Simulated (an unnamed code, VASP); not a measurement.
**Cross-check of SiO2 between VASP and the unnamed code**

Aim: how closely do two programs agree when they are given the same cell, functional and k mesh? The cell is taken from a series of runs on this material, whose earlier steps may have relaxed, scaled, displaced or heated it; both programs get it as it stands.

Main program and level: unnamed code; plane waves, with VASP 6.6.1 beside it; r2SCAN.

## (1) Set-up

It takes space group P3_221 (No. 154, trigonal). Conventional cell: a = 4.916 Å, b = 4.916 Å, c = 5.408 Å, α = 90.00°, β = 90.00°, γ = 120.00°. Si has 4 O at 1.61 Å nearest. Nearest to O lie 2 Si at 1.61 Å. Farther neighbours and most contacts between anions are not listed.

As a file:

```xyz
9
Lattice="4.9164 0.0000 0.0000 -2.4582 4.2577 0.0000 0.0000 0.0000 5.4084" Properties=species:S:1:pos:R:3 pbc="T T T"
Si    1.3035    2.2577    5.4084
Si   -1.1547    2.0000    1.8028
Si    2.3094    0.0000    3.6056
O     0.7839    3.6362    4.7653
O    -1.0828    3.1184    2.9625
O     0.2990    1.7607    1.1597
O     2.7571    2.4970    0.6431
O     3.2420    0.6215    2.4459
O     1.3754    1.1393    4.2487
```

## (2) VASP: dielectric response, r2SCAN

The response to a field tests empty states and converges slowly with the mesh.

Lines of VASP's logs that name or quote its potential files are left out.

INCAR reads:

```
SYSTEM = SiO2
PREC = Accurate
ENCUT = 580
EDIFF = 1E-07
NELM = 120
ISMEAR = 0
SIGMA = 0.01
LREAL = .FALSE.
ALGO = Normal
METAGGA = R2SCAN
LASPH = .TRUE.
NBANDS = 33
LORBIT = 11
LWAVE = .FALSE.
LCHARG = .FALSE.
ISIF = 2
LCALCEPS = .TRUE.
LPEAD = .TRUE.
GGA_COMPAT = .FALSE.
EFERMI = MIDGAP
LMIXTAU = .TRUE.
KPAR = 2
```

POSCAR reads:

```
SiO2
1.0
    4.9163600000      0.0000000000      0.0000000000
   -2.4581800000      4.2576926541      0.0000000000
    0.0000000000      0.0000000000      5.4084000000
Si O
3 6
Direct
    0.5302700000      0.5302700000      1.0000000000
    0.0000000000      0.4697300000      0.3333333333
    0.4697300000      0.0000000000      0.6666666667
    0.5864600000      0.8540400000      0.8810866667
    0.1459600000      0.7324200000      0.5477533333
    0.2675800000      0.4135400000      0.2144200000
    0.8540400000      0.5864600000      0.1189133333
    0.7324200000      0.1459600000      0.4522466667
    0.4135400000      0.2675800000      0.7855800000
```

KPOINTS reads:

```
Automatic mesh
0
Gamma
5 5 4
0 0 0
```

The projector-augmented-wave data sets are Si and O (PBE family, release 64).

The run is started by

```
mpirun -np 2 vasp_std
```

Numbers of over 12 decimals in the logs are rounded to 6 here.

The program printed:

```text
[banner, memory and clock lines left out]
running    2 mpi-ranks, on    1 nodes
 distrk:  each k-point on    1 cores,    2 groups
 distr:  one band on    1 cores,    1 groups

 POSCAR found type information on POSCAR SiO
 POSCAR found :  2 types and       9 ions
|                                                                             |
|               ----> ADVICE to this user running VASP <----                  |
|                                                                             |
|     You enforced a specific xc type in the INCAR file but a different       |
|     [... a line on the potential file left out ...]
|     I HOPE YOU KNOW WHAT YOU ARE DOING!                                     |
|                                                                             |

 LDA part: xc-table for (None), standard interpolation
 POSCAR, INCAR and KPOINTS ok, starting setup
 FFT: planning ... GRIDC
 FFT: planning ... GRID_SOFT
 FFT: planning ... GRID
 WAVECAR not read
 entering main loop
       N       E                     dE             d eps       ncg     rms          rms(c)
DAV:   1     0.273548014309E+03    0.27355E+03   -0.27366E+04  1122   0.150E+03
DAV:   2    -0.928987566779E+02   -0.36645E+03   -0.35433E+03  1447   0.325E+02
DAV:   3    -0.112958620349E+03   -0.20060E+02   -0.19963E+02  1420   0.803E+01
DAV:   4    -0.113172614657E+03   -0.21399E+00   -0.21379E+00  1412   0.927E+00
DAV:   5    -0.113175543623E+03   -0.29290E-02   -0.29283E-02  1395   0.107E+00    0.262E+01
DAV:   6    -0.945380459546E+02    0.18637E+02   -0.22633E+01  1289   0.240E+01    0.151E+01
DAV:   7    -0.875250421852E+02    0.70130E+01   -0.18737E+00  1340   0.104E+01    0.496E+00
DAV:   8    -0.948378653662E+02   -0.73128E+01   -0.26392E+00  1222   0.913E+00    0.309E+00
DAV:   9    -0.891598644565E+02    0.56780E+01   -0.14416E+00  1160   0.715E+00    0.816E-01
DAV:  10    -0.892851109499E+02   -0.12525E+00   -0.33257E-01  1139   0.484E+00    0.745E-01
DAV:  11    -0.892569782879E+02    0.28133E-01   -0.57288E-03  1428   0.553E-01    0.625E-01
DAV:  12    -0.894357541329E+02   -0.17878E+00   -0.85209E-02  1148   0.229E+00    0.183E-01
DAV:  13    -0.894380323253E+02   -0.22782E-02   -0.97047E-03  1411   0.659E-01    0.116E-01
DAV:  14    -0.894394927466E+02   -0.14604E-02   -0.24593E-03  1252   0.380E-01    0.638E-02
DAV:  15    -0.894434592739E+02   -0.39665E-02   -0.32579E-03  1148   0.549E-01    0.372E-02
DAV:  16    -0.894440250239E+02   -0.56575E-03   -0.18623E-04  1281   0.117E-01    0.376E-02
DAV:  17    -0.894443550538E+02   -0.33003E-03   -0.83784E-05  1274   0.725E-02    0.196E-02
DAV:  18    -0.894444123595E+02   -0.57306E-04   -0.90235E-05  1223   0.689E-02    0.114E-02
DAV:  19    -0.894444674098E+02   -0.55050E-04   -0.19869E-05  1250   0.381E-02    0.609E-03
DAV:  20    -0.894444662888E+02    0.11210E-05   -0.12788E-06  1412   0.806E-03    0.200E-03
DAV:  21    -0.894444691711E+02   -0.28823E-05   -0.62916E-07  1314   0.739E-03    0.162E-03
DAV:  22    -0.894444686468E+02    0.52434E-06   -0.72689E-08   972   0.266E-03    0.113E-03
DAV:  23    -0.894444697095E+02   -0.10627E-05   -0.24910E-07   920   0.463E-03    0.270E-04
DAV:  24    -0.894444697534E+02   -0.43963E-07   -0.17524E-08   970   0.141E-03
       N       E                     dE             d eps       ncg     rms          rms(c)
SDA:   1    -0.894444697612E+02   -0.89444E+02   -0.12084E-09  1683   0.302E-09   0.000E+00
DMP:   2    -0.894444697626E+02   -0.14679E-08   -0.11002E-08  1683   0.271E-08   0.114E-09
 final diagonalization occupied
 p_tot=( -0.573E-07 -0.109E-06  0.320E-09 )
       N       E                     dE             d eps       ncg     rms          rms(c)
 p_tot=( -0.573E-07 -0.109E-06  0.320E-09 )
dp_tot=(  0.000E+00  0.000E+00  0.000E+00 )  diag[e(oo)]=(  1.00000    ---      ---   )
SDA:   1    -0.894444697625E+02   -0.13570E-08   -0.39502E-04  1683   0.988E-04   0.000E+00
 p_tot=(  0.395E-02 -0.568E-07  0.303E-07 )
dp_tot=(  0.395E-02  0.522E-07  0.300E-07 )  diag[e(oo)]=(  1.63137    ---      ---   )
DMP:   2    -0.894444978884E+02   -0.28126E-04   -0.17917E-04  1683   0.231E-04   0.418E-04
 p_tot=(  0.768E-02 -0.878E-08  0.636E-07 )
dp_tot=(  0.768E-02  0.100E-06  0.633E-07 )  diag[e(oo)]=(  2.22688    ---      ---   )
DMP:   3    -0.894445070565E+02   -0.91681E-05   -0.44003E-05  1683   0.105E-04   0.104E-05
 p_tot=(  0.935E-02  0.821E-08  0.866E-07 )
dp_tot=(  0.935E-02  0.117E-06  0.863E-07 )  diag[e(oo)]=(  2.49464    ---      ---   )
DMP:   4    -0.894445090961E+02   -0.20396E-05   -0.33190E-05  1683   0.872E-05  -0.817E-06
 p_tot=(  0.939E-02  0.132E-08  0.988E-07 )
dp_tot=(  0.939E-02  0.110E-06  0.985E-07 )  diag[e(oo)]=(  2.50144    ---      ---   )
DMP:   5    -0.894445109146E+02   -0.18185E-05   -0.14013E-05  1683   0.310E-05   0.780E-06
 p_tot=(  0.892E-02 -0.112E-07  0.105E-06 )
dp_tot=(  0.892E-02  0.979E-07  0.105E-06 )  diag[e(oo)]=(  2.42653    ---      ---   )
DMP:   6    -0.894445114510E+02   -0.53643E-06   -0.51635E-06  1683   0.172E-05  -0.824E-06
 p_tot=(  0.863E-02 -0.180E-07  0.110E-06 )
dp_tot=(  0.863E-02  0.911E-07  0.109E-06 )  diag[e(oo)]=(  2.37893    ---      ---   )
DMP:   7    -0.894445116549E+02   -0.20387E-06   -0.41111E-06  1683   0.117E-05  -0.267E-06
 p_tot=(  0.858E-02 -0.180E-07  0.112E-06 )
dp_tot=(  0.858E-02  0.911E-07  0.112E-06 )  diag[e(oo)]=(  2.37071    ---      ---   )
DMP:   8    -0.894445118766E+02   -0.22178E-06   -0.23639E-06  1683   0.547E-06   0.838E-07
 p_tot=(  0.860E-02 -0.154E-07  0.112E-06 )
dp_tot=(  0.860E-02  0.937E-07  0.112E-06 )  diag[e(oo)]=(  2.37414    ---      ---   )
DMP:   9    -0.894445120018E+02   -0.12518E-06   -0.12337E-06  1683   0.290E-06   0.361E-07
 p_tot=(  0.858E-02 -0.137E-07  0.111E-06 )
dp_tot=(  0.858E-02  0.954E-07  0.110E-06 )  diag[e(oo)]=(  2.37076    ---      ---   )
DMP:  10    -0.894445120709E+02   -0.69037E-07   -0.70705E-07  1683   0.157E-06   0.377E-07
 final diagonalization full
 p_tot=(  0.852E-02 -0.137E-07  0.109E-06 )
dp_tot=(  0.852E-02  0.954E-07  0.108E-06 )  diag[e(oo)]=(  2.36114    ---      ---   )
       N       E                     dE             d eps       ncg     rms          rms(c)
SDA:   1    -0.894444697398E+02    0.42262E-04   -0.70664E-09  1683   0.177E-08   0.000E+00
DMP:   2    -0.894444697682E+02   -0.28403E-07   -0.78803E-10  1683   0.356E-09  -0.416E-09
 final diagonalization occupied
 p_tot=(  0.880E-06 -0.277E-06  0.604E-08 )
       N       E                     dE             d eps       ncg     rms          rms(c)
 p_tot=(  0.880E-06 -0.277E-06  0.604E-08 )
dp_tot=(  0.000E+00  0.000E+00  0.000E+00 )  diag[e(oo)]=(    ---    1.00000    ---   )
SDA:   1    -0.894444697654E+02   -0.25644E-07   -0.39504E-04  1683   0.988E-04   0.000E+00
 p_tot=(  0.304E-06  0.395E-02 -0.102E-07 )
dp_tot=( -0.575E-06  0.395E-02 -0.163E-07 )  diag[e(oo)]=(    ---    1.63140    ---   )
DMP:   2    -0.894444978888E+02   -0.28123E-04   -0.17918E-04  1683   0.231E-04   0.418E-04
 p_tot=( -0.173E-06  0.768E-02 -0.312E-07 )
dp_tot=( -0.105E-05  0.768E-02 -0.372E-07 )  diag[e(oo)]=(    ---    2.22693    ---   )
DMP:   3    -0.894445070577E+02   -0.91689E-05   -0.43996E-05  1683   0.105E-04   0.104E-05
 p_tot=( -0.352E-06  0.935E-02 -0.483E-07 )
dp_tot=( -0.123E-05  0.935E-02 -0.543E-07 )  diag[e(oo)]=(    ---    2.49468    ---   )
DMP:   4    -0.894445090959E+02   -0.20382E-05   -0.33186E-05  1683   0.872E-05  -0.819E-06
 p_tot=( -0.343E-06  0.939E-02 -0.587E-07 )
dp_tot=( -0.122E-05  0.939E-02 -0.647E-07 )  diag[e(oo)]=(    ---    2.50145    ---   )
DMP:   5    -0.894445109127E+02   -0.18168E-05   -0.14012E-05  1683   0.310E-05   0.780E-06
 p_tot=( -0.311E-06  0.892E-02 -0.636E-07 )
dp_tot=( -0.119E-05  0.892E-02 -0.696E-07 )  diag[e(oo)]=(    ---    2.42651    ---   )
DMP:   6    -0.894445114490E+02   -0.53624E-06   -0.51644E-06  1683   0.172E-05  -0.824E-06
 p_tot=( -0.347E-06  0.863E-02 -0.653E-07 )
dp_tot=( -0.123E-05  0.863E-02 -0.713E-07 )  diag[e(oo)]=(    ---    2.37889    ---   )
DMP:   7    -0.894445116533E+02   -0.20432E-06   -0.41119E-06  1683   0.117E-05  -0.267E-06
 p_tot=( -0.429E-06  0.858E-02 -0.653E-07 )
dp_tot=( -0.131E-05  0.858E-02 -0.713E-07 )  diag[e(oo)]=(    ---    2.37066    ---   )
DMP:   8    -0.894445118751E+02   -0.22175E-06   -0.23639E-06  1683   0.547E-06   0.838E-07
 p_tot=( -0.497E-06  0.860E-02 -0.645E-07 )
dp_tot=( -0.138E-05  0.860E-02 -0.705E-07 )  diag[e(oo)]=(    ---    2.37409    ---   )
DMP:   9    -0.894445120003E+02   -0.12521E-06   -0.12339E-06  1683   0.290E-06   0.360E-07
 p_tot=( -0.517E-06  0.858E-02 -0.634E-07 )
dp_tot=( -0.140E-05  0.858E-02 -0.694E-07 )  diag[e(oo)]=(    ---    2.37071    ---   )
DMP:  10    -0.894445120694E+02   -0.69154E-07   -0.70713E-07  1683   0.157E-06   0.378E-07
 final diagonalization full
 p_tot=( -0.497E-06  0.852E-02 -0.624E-07 )
dp_tot=( -0.138E-05  0.852E-02 -0.685E-07 )  diag[e(oo)]=(    ---    2.36110    ---   )
       N       E                     dE             d eps       ncg     rms          rms(c)
SDA:   1    -0.894444697496E+02    0.42251E-04   -0.37343E-09  1683   0.934E-09   0.000E+00
DMP:   2    -0.894444697698E+02   -0.20273E-07   -0.74001E-10  1683   0.282E-09  -0.254E-09
 final diagonalization occupied
 p_tot=( -0.239E-06  0.584E-06 -0.182E-08 )
       N       E                     dE             d eps       ncg     rms          rms(c)
 p_tot=( -0.239E-06  0.584E-06 -0.182E-08 )
dp_tot=(  0.000E+00  0.000E+00  0.000E+00 )  diag[e(oo)]=(    ---      ---    1.00000 )
SDA:   1    -0.894444697698E+02   -0.20273E-07   -0.39477E-04  1683   0.987E-04   0.000E+00
 p_tot=( -0.706E-08  0.213E-06  0.395E-02 )
dp_tot=(  0.232E-06 -0.371E-06  0.395E-02 )  diag[e(oo)]=(    ---      ---    1.63099 )
DMP:   2    -0.894444980492E+02   -0.28279E-04   -0.18391E-04  1683   0.238E-04   0.427E-04
 p_tot=(  0.165E-06 -0.107E-06  0.771E-02 )
dp_tot=(  0.404E-06 -0.691E-06  0.771E-02 )  diag[e(oo)]=(    ---      ---    2.23179 )
DMP:   3    -0.894445076910E+02   -0.96419E-05   -0.46689E-05  1683   0.105E-04   0.222E-05
 p_tot=(  0.195E-06 -0.215E-06  0.945E-02 )
dp_tot=(  0.435E-06 -0.798E-06  0.945E-02 )  diag[e(oo)]=(    ---      ---    2.51005 )
DMP:   4    -0.894445099262E+02   -0.22352E-05   -0.33295E-05  1683   0.859E-05  -0.509E-06
 p_tot=(  0.143E-06 -0.165E-06  0.955E-02 )
dp_tot=(  0.382E-06 -0.749E-06  0.955E-02 )  diag[e(oo)]=(    ---      ---    2.52700 )
DMP:   5    -0.894445117425E+02   -0.18163E-05   -0.13847E-05  1683   0.307E-05   0.751E-06
 p_tot=(  0.932E-07 -0.814E-07  0.912E-02 )
dp_tot=(  0.333E-06 -0.665E-06  0.912E-02 )  diag[e(oo)]=(    ---      ---    2.45773 )
DMP:   6    -0.894445122727E+02   -0.53014E-06   -0.52696E-06  1683   0.174E-05  -0.812E-06
 p_tot=(  0.822E-07 -0.384E-07  0.883E-02 )
dp_tot=(  0.322E-06 -0.622E-06  0.883E-02 )  diag[e(oo)]=(    ---      ---    2.41110 )
DMP:   7    -0.894445124882E+02   -0.21555E-06   -0.41244E-06  1683   0.115E-05  -0.237E-06
 p_tot=(  0.979E-07 -0.402E-07  0.877E-02 )
dp_tot=(  0.337E-06 -0.624E-06  0.877E-02 )  diag[e(oo)]=(    ---      ---    2.40133 )
DMP:   8    -0.894445127094E+02   -0.22119E-06   -0.23338E-06  1683   0.543E-06   0.770E-07
 p_tot=(  0.115E-06 -0.586E-07  0.878E-02 )
dp_tot=(  0.354E-06 -0.642E-06  0.878E-02 )  diag[e(oo)]=(    ---      ---    2.40274 )
DMP:   9    -0.894445128339E+02   -0.12454E-06   -0.12709E-06  1683   0.297E-06   0.407E-07
 p_tot=(  0.121E-06 -0.712E-07  0.875E-02 )
dp_tot=(  0.360E-06 -0.655E-06  0.875E-02 )  diag[e(oo)]=(    ---      ---    2.39796 )
DMP:  10    -0.894445129067E+02   -0.72784E-07   -0.72131E-07  1683   0.156E-06   0.466E-07
 final diagonalization full
 p_tot=(  0.118E-06 -0.731E-07  0.868E-02 )
dp_tot=(  0.357E-06 -0.657E-06  0.868E-02 )  diag[e(oo)]=(    ---      ---    2.38780 )
   1 F= -.89444513E+02 E0= -.89444513E+02  d E =0.000000E+00
```

Parts of OUTCAR (step 2):

```text
ion  position               nearest neighbor table
   1  0.530  0.530  0.000-   4 1.61   7 1.61   9 1.61   6 1.61   3 3.06   3 3.06   2 3.06   2 3.06

  LATTYP: Found a hexagonal cell.
 ALAT       =     4.9163600000
 C/A-ratio  =     1.1000821746

 Subroutine GETGRP returns: Found  6 space group operations
 (whereof  2 operations were pure point group operations)

The static configuration has the point symmetry C_2 .
 The point group associated with its full space group is D_3 .

 Found     17 irreducible k-points:

   k-points           NKPTS =     17   k-points in BZ     NKDIM =     17   number of bands    NBANDS=     33

   dimension x,y,z NGX =    40 NGY =   40 NGZ =   42
   dimension x,y,z NGXF=    80 NGYF=   80 NGZF=   84

   ENCUT  =  580.0 eV  42.63 Ry    6.53 a.u.   9.65  9.65 10.62*2*pi/ulx,y,z

   NELECT =      48.0000    total number of electrons

 k-points in reciprocal lattice and weights: Automatic mesh
   0.00000000  0.00000000  0.00000000       0.010
   0.20000000  0.00000000  0.00000000       0.060
   0.40000000  0.00000000  0.00000000       0.060
   0.20000000  0.20000000  0.00000000       0.060
   0.40000000  0.20000000  0.00000000       0.060
   0.00000000  0.00000000  0.25000000       0.020
   0.20000000  0.00000000  0.25000000       0.060
   0.00000000  0.20000000  0.25000000       0.060
   0.40000000  0.00000000  0.25000000       0.060
[...]
0.20000000  0.20000000  0.50000000       0.060
   0.40000000  0.20000000  0.50000000       0.060

 average (electrostatic) potential at core
       1 -89.4782       2 -89.4782       3 -89.4782       4 -76.2182       5 -76.2182
       6 -76.2182       7 -76.2163       8 -76.2163       9 -76.2163

            Ionic dipole moment: p[ion]=(     0.00000     0.00000     0.00000 ) |e| Angst

 Total electronic dipole moment: p[elc]=(     0.00000    -0.00000     0.00868 ) |e| Angst

 MACROSCOPIC STATIC DIELECTRIC TENSOR (including local field effects)
 ------------------------------------------------------
           2.361122     0.000000     0.000000
           0.000000     2.361122     0.000000
          -0.000000    -0.000000     2.387796
 ------------------------------------------------------

 PIEZOELECTRIC TENSOR (including local field effects) (C/m^2)
          XX          YY          ZZ          XY          YZ          ZX
  --------------------------------------------------------------------------------
  x    -0.14052     0.14052    -0.00000     0.00000    -0.06568     0.00000
  y     0.00000     0.00000     0.00000     0.14052    -0.00000     0.06568
  z     0.00000    -0.00000     0.00000    -0.00000     0.00000     0.00000

 BORN EFFECTIVE CHARGES (including local field effects) (in |e|, cummulative output)
 ---------------------------------------------------------------------------------
 ion    1
    1     3.44276    -0.27094    -0.22658
    2    -0.27094     3.12991     0.13081
    3     0.19785    -0.11423     3.39572
 ion    2
    1     3.44276     0.27094     0.22658
    2     0.27094     3.12991     0.13081
    3    -0.19785    -0.11423     3.39572
 ion    3
    1     2.97348     0.00000     0.00000
    2     0.00000     3.59918    -0.26163
    3     0.00000     0.22845     3.39572
 ion    4
    1    -1.41378     0.45685    -0.41636
    2     0.52046    -1.87255     0.57970
    3    -0.44825     0.55895    -1.69786
 ion    5
    1    -1.33467    -0.47479    -0.29386
    2    -0.41118    -1.95166    -0.65043
    3    -0.25994    -0.66768    -1.69786
 ion    6
    1    -2.18105    -0.07748     0.71021
    2    -0.01387    -1.10528     0.07073
    3     0.70820     0.10872    -1.69786
 ion    7
    1    -2.18105     0.07748    -0.71021
    2     0.01387    -1.10528     0.07073
    3    -0.70820     0.10872    -1.69786
 ion    8
    1    -1.41378    -0.45685     0.41636
    2    -0.52046    -1.87255     0.57970
    3     0.44825     0.55895    -1.69786
 ion    9
    1    -1.33467     0.47479     0.29386
    2     0.41118    -1.95166    -0.65043
    3     0.25994    -0.66768    -1.69786

  Total        1.0362180      1.0362180      0.9946413      0.0000000      0.0000000      0.0000000
  in kB       14.6647595     14.6647595     14.0763574      0.0000000      0.0000000      0.0000000
  external PRESSURE =      14.4686254 kB  Pullay stress =       0.0000000 kB

  energy-cutoff  :      580.00
  volume of cell :      113.21
      direct lattice vectors                 reciprocal lattice vectors
     4.916360000  0.000000000  0.000000000     0.203402517  0.117434498  0.000000000
    -2.458180000  4.257692654  0.000000000     0.000000000  0.234868996  0.000000000
     0.000000000  0.000000000  5.408400000     0.000000000  0.000000000  0.184897567

 POSITION                                       TOTAL-FORCE (eV/Angst)
 -----------------------------------------------------------------------------------
      1.30350      2.25773      0.00000        -0.007961     -0.013788     -0.000000
     -1.15468      1.99997      1.80280        -0.007961      0.013788     -0.000000
      2.30936      0.00000      3.60560         0.015921      0.000000     -0.000000
      0.78386      3.63624      4.76527         0.008071      0.095752      0.017070
     -1.08283      3.11842      2.96247        -0.086959     -0.040886      0.017070
      0.29896      1.76073      1.15967         0.078888     -0.054866      0.017070
      2.75714      2.49697      0.64313         0.078888      0.054866     -0.017070
      3.24204      0.62145      2.44593         0.008071     -0.095752     -0.017070
      1.37535      1.13927      4.24873        -0.086959      0.040886     -0.017070
 -----------------------------------------------------------------------------------
    total drift:                               -0.000000     -0.000000      0.000000
```

(Part 1 of 2 ends here.)

[Lines on the potential files, build, host, timing and source positions are cut from VASP's logs without a mark.]

[Logs are printed without paths, hosts, clocks, repeated set-up lines and the standing remarks that a program may print on its own settings, such as how far it seeks lower states.]

[Hosts, paths, dates, database ids (printed as entryN), source tags and the programs' standing remarks are cut or masked in the printed files.]

[VASP runs that did not converge can be left out without a line of their own.]
